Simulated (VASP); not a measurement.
**HfTeS under changes of volume**

One of the cells (28.316 Å³/atom); the others are scaled copies at fixed shape and fractional positions:

```
CELL_PARAMETERS angstrom
3.84065 0.00000 0.00000
-1.92033 3.32610 0.00000
0.00000 0.00000 6.64987
ATOMIC_POSITIONS crystal
Hf 0.33333 0.66667 0.02986
Te 0.00000 0.00000 0.74743
S 0.66667 0.33333 0.22271
```

The cell comes from a database or a generator and needn't be the stable form of this composition.

* Program: VASP 6.6.1
* Functional: PBEsol
* Potentials or basis: VASP PAW PBE potentials, release 64 (Hf_pv, Te, S)
* Cutoff: 520 eV
* k mesh: 8 × 8 × 4
* Occupations: fermi-dirac, width 0.05 eV
* Spin: no spin polarisation

| volume (Å³/atom) | energy over the lowest point (meV/atom) | pressure (GPa) | largest force (eV/Å) |
| --- | --- | --- | --- |
| 26.095 | 6.61 | 2.7 | 0.854 |
| 26.650 | ? | ? | ? |
| 27.206 | 0.00 | -0.7 | 0.300 |
| 28.316 | 14.55 | -3.4 | 0.307 |
| 28.871 | 28.47 | -4.6 | 0.487 |
| 29.426 | 46.23 | -5.7 | 0.656 |

What does the run at 26.650 Å³/atom give?

Energy over the lowest point 0.37 meV/atom; pressure 0.9 GPa; largest force 0.568 eV/Å.

Worked out: A Birch-Murnaghan fit of order 3 (a polynomial in V^(-2/3)) to the other rows has its minimum at 26.96 Å³/atom with B0 = V·E''(V) = 77 GPa and B' = 4.1 at fixed shape and positions, which overstates the stiffness. It gives 0.37 meV/atom at 26.650 Å³/atom, against the run's 0.37, and -dE/dV = 0.9 GPa, against 0.9.

Energies are extrapolated to zero smearing.

Caveats: the PAW data sets were made with another functional, which shifts forces and pressure a little; this functional lacks dispersion, which binds the layers, so the pressure and a relaxed spacing across them are unreliable.

Run times: 6 timed runs behind this (PBEsol equation of state; inputs of 3 atoms) took 34 to 52 s of wall time each (median 47 s), on one MPI rank of Intel Xeon Platinum 8259CL (Skylake/Cascade Lake). Launch command: `mpirun -np 1 vasp_std > vasp.out`. The hosts were shared with other jobs.
